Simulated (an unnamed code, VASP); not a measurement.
# Cross-check of NiPS3 between VASP and the unnamed code, part 2 of 3

Wanted: the spread between two codes on one cell, functional and k mesh. The cell is taken from a series of VASP runs on this material, whose earlier steps may have relaxed, scaled or displaced it; both programs get it as it stands.

VASP 6.6.1 and the unnamed code.

So far: The structure; the unnamed code: zone-centre phonons, PBEsol with D3(BJ), DFT+U.

### 3. VASP: zone-centre phonons, PBEsol with D3(BJ), DFT+U

Level of this step: PBEsol with D3(BJ), DFT+U (Ni d 4 eV), spin-polarised from a ferromagnetic start; plane waves and PAW (Ni, P, S) (VASP).

The same cell, functional, mesh and smearing now go to VASP, with its own data sets and cutoff.

Lines of VASP's logs that name or quote its potential files are left out.

INCAR

```
SYSTEM = NiPS3
PREC = Accurate
ENCUT = 400
EDIFF = 1E-08
NELM = 100
ISMEAR = 0
SIGMA = 0.05
LREAL = .FALSE.
ALGO = Normal
GGA = PS
IVDW = 12
NBANDS = 48
ISPIN = 2
MAGMOM = 1.386 1.386 0.011 0.011 0.117 0.117 0.118 0.118 0.117 0.117
LDAU = .TRUE.
LDAUTYPE = 2
LDAUL = 2 -1 -1
LDAUU = 4 0 0
LDAUJ = 0 0 0
LDAUPRINT = 1
LASPH = .TRUE.
LMAXMIX = 4
LORBIT = 11
LWAVE = .FALSE.
LCHARG = .FALSE.
KPAR = 8
IBRION = 6
NFREE = 2
POTIM = 0.015
ISIF = 2
NSW = 1
```

POSCAR

```
NiPS3
1.0
    2.8453685117     -4.9274063085     -0.0028775339
    2.8453685117      4.9274063085     -0.0028775339
   -1.8902062692      0.0000000000      6.0093561760
Ni P S
2 2 6
Direct
    0.3329366591      0.6670633409      0.0000000000
    0.6670633409      0.3329366591      0.0000000000
    0.0613380312      0.0613380312      0.1794464306
    0.9386619688      0.9386619688      0.8205535694
    0.0846527377      0.4343018922      0.2524713708
    0.5656981078      0.9153472623      0.7475286292
    0.2642063195      0.2642063195      0.7472822922
    0.7357936805      0.7357936805      0.2527177078
    0.4343018922      0.0846527377      0.2524713708
    0.9153472623      0.5656981078      0.7475286292
```

KPOINTS

```
Automatic mesh
0
Gamma
5 5 4
0 0 0
```

PAW data sets: Ni, P and S (PBE family, release 64).

Run with:

```bash
> mpirun -np 8 vasp_std
```

Output:

```text
[banner, memory and clock lines left out]
running    8 mpi-ranks, on    1 nodes
 distrk:  each k-point on    1 cores,    8 groups
 distr:  one band on    1 cores,    1 groups

 POSCAR found type information on POSCAR NiP S
 POSCAR found :  3 types and      10 ions
|                                                                             |
|           W    W    AA    RRRRR   N    N  II  N    N   GGGG   !!!           |
|           W    W   A  A   R    R  NN   N  II  NN   N  G    G  !!!           |
|           W    W  A    A  R    R  N N  N  II  N N  N  G       !!!           |
|           W WW W  AAAAAA  RRRRR   N  N N  II  N  N N  G  GGG   !            |
|           WW  WW  A    A  R   R   N   NN  II  N   NN  G    G                |
|           W    W  A    A  R    R  N    N  II  N    N   GGGG   !!!           |
|                                                                             |
|     For optimal performance we recommend to set                             |
|       NCORE = 2 up to number-of-cores-per-socket                            |
|     NCORE specifies how many cores store one orbital (NPAR=cpu/NCORE).      |
|     This setting can greatly improve the performance of VASP for DFT.       |
|     The default, NCORE=1 might be grossly inefficient on modern             |
|     multi-core architectures or massively parallel machines. Do your        |
|     Unfortunately you need to use the default for GW and RPA                |
|     calculations (for HF NCORE is supported but not extensively tested      |
|     yet).                                                                   |
|                                                                             |

|                                                                             |
|               ----> ADVICE to this user running VASP <----                  |
|                                                                             |
|     You enforced a specific xc type in the INCAR file but a different       |
|     [... a line on the potential file left out ...]
|     I HOPE YOU KNOW WHAT YOU ARE DOING!                                     |
|                                                                             |

 LDA part: xc-table for (Slater+PW92), standard interpolation
 POSCAR, INCAR and KPOINTS ok, starting setup
 FFT: planning ... GRIDC
 FFT: planning ... GRID_SOFT
 FFT: planning ... GRID
 WAVECAR not read
 entering main loop
       N       E                     dE             d eps       ncg     rms          rms(c)
DAV:   1     0.445441320818E+03    0.44544E+03   -0.23552E+04  6336   0.109E+03
DAV:   2     0.566521776244E+01   -0.43978E+03   -0.41128E+03  6736   0.279E+02
DAV:   3    -0.476313323487E+02   -0.53297E+02   -0.51208E+02  7824   0.108E+02
DAV:   4    -0.495626061908E+02   -0.19313E+01   -0.19182E+01  7800   0.221E+01
DAV:   5    -0.496242603353E+02   -0.61654E-01   -0.61624E-01  8224   0.396E+00    0.305E+01
DAV:   6    -0.499397497316E+02   -0.31549E+00   -0.29448E+01  8008   0.851E+01    0.276E+01
DAV:   7    -0.488323989269E+02    0.11074E+01   -0.10329E+01  7776   0.613E+01    0.139E+01
DAV:   8    -0.493626903754E+02   -0.53029E+00   -0.19234E+00  9008   0.101E+01    0.723E+00
DAV:   9    -0.491493815141E+02    0.21331E+00   -0.68081E-01  8200   0.173E+01    0.150E+00
DAV:  10    -0.491675329861E+02   -0.18151E-01   -0.22023E-01  9664   0.384E+00    0.801E-01
DAV:  11    -0.491707389567E+02   -0.32060E-02   -0.31889E-02  8424   0.162E+00    0.446E-01
DAV:  12    -0.491707593716E+02   -0.20415E-04   -0.38893E-03  8600   0.986E-01    0.177E-01
DAV:  13    -0.491709553310E+02   -0.19596E-03   -0.96648E-04  8976   0.189E-01    0.105E-01
DAV:  14    -0.491710423871E+02   -0.87056E-04   -0.13857E-04  8464   0.856E-02    0.643E-02
DAV:  15    -0.491710874164E+02   -0.45029E-04   -0.82092E-05  8544   0.197E-01    0.165E-02
DAV:  16    -0.491710944486E+02   -0.70322E-05   -0.42980E-05  7880   0.331E-02    0.868E-03
DAV:  17    -0.491710952248E+02   -0.77618E-06   -0.20845E-06  8544   0.863E-03    0.458E-03
DAV:  18    -0.491710956050E+02   -0.38024E-06   -0.44621E-07  9504   0.836E-03    0.247E-03
DAV:  19    -0.491710956546E+02   -0.49530E-07   -0.17777E-07  8344   0.503E-03    0.998E-04
DAV:  20    -0.491710956471E+02    0.75024E-08   -0.21551E-08  5888   0.119E-03
   1 F= -.52088505E+02 E0= -.52088505E+02  d E =-.514082E-15  mag=     4.0000
[...]
20 F= -.52086618E+02 E0= -.52086618E+02  d E =-.140610E-17  mag=     4.0000
[...]
21 F= -.52086706E+02 E0= -.52086706E+02  d E =-.119971E-12  mag=     4.0000
[...]
22 F= -.52087824E+02 E0= -.52087824E+02  d E =-.502029E-15  mag=     4.0000
[...]
23 F= -.52087824E+02 E0= -.52087824E+02  d E =-.501855E-15  mag=     4.0000
[...]
24 F= -.52087701E+02 E0= -.52087701E+02  d E =-.116464E-16  mag=     4.0000
 Finite differences progress:
  Degree of freedom:  12/ 12
  Displacement:        1/  2
  Total:              23/ 24
 bond charge predicted
       N       E                     dE             d eps       ncg     rms          rms(c)
DAV:   1    -0.491663195699E+02    0.42176E-02   -0.87587E-01  6336   0.302E+00    0.417E-01
DAV:   2    -0.491701788986E+02   -0.38593E-02   -0.43857E-02  7824   0.980E-01    0.222E-01
DAV:   3    -0.491701693903E+02    0.95084E-05   -0.88250E-04  7824   0.175E-01    0.131E-01
DAV:   4    -0.491701336740E+02    0.35716E-04   -0.65589E-05  8024   0.474E-02    0.887E-02
DAV:   5    -0.491701242704E+02    0.94036E-05   -0.11419E-04  8448   0.561E-02    0.240E-02
DAV:   6    -0.491701255416E+02   -0.12712E-05   -0.22096E-05  7624   0.259E-02    0.160E-02
DAV:   7    -0.491701258192E+02   -0.27761E-06   -0.23643E-06  8776   0.976E-03    0.112E-02
DAV:   8    -0.491701261863E+02   -0.36710E-06   -0.66535E-07  8864   0.562E-03    0.615E-03
DAV:   9    -0.491701266285E+02   -0.44214E-06   -0.63352E-07  9712   0.858E-03    0.291E-03
DAV:  10    -0.491701268440E+02   -0.21548E-06   -0.25659E-07  9216   0.544E-03    0.146E-03
DAV:  11    -0.491701269914E+02   -0.14746E-06   -0.11824E-07  7560   0.411E-03    0.954E-04
DAV:  12    -0.491701270925E+02   -0.10109E-06   -0.17088E-07  7960   0.377E-03    0.760E-04
DAV:  13    -0.491701271133E+02   -0.20782E-07   -0.39614E-08  6104   0.141E-03    0.460E-04
DAV:  14    -0.491701271201E+02   -0.68158E-08   -0.13094E-08  4368   0.134E-03
  25 F= -.52087787E+02 E0= -.52087787E+02  d E =-.169242E-13  mag=     4.0000
 Finite differences progress:
  Degree of freedom:  12/ 12
  Displacement:        2/  2
  Total:              24/ 24
```

[end of part 2 of 3]

[Lines on the potential files, build, host, timing and source positions are cut from VASP's logs without a mark.]

[Logs are printed without paths, hosts, clocks, repeated set-up lines and the standing remarks that a program may print on its own settings, such as how far it seeks lower states.]

[Hosts, paths, dates, database ids (printed as entryN), source tags and the programs' standing remarks are cut or masked in the printed files.]
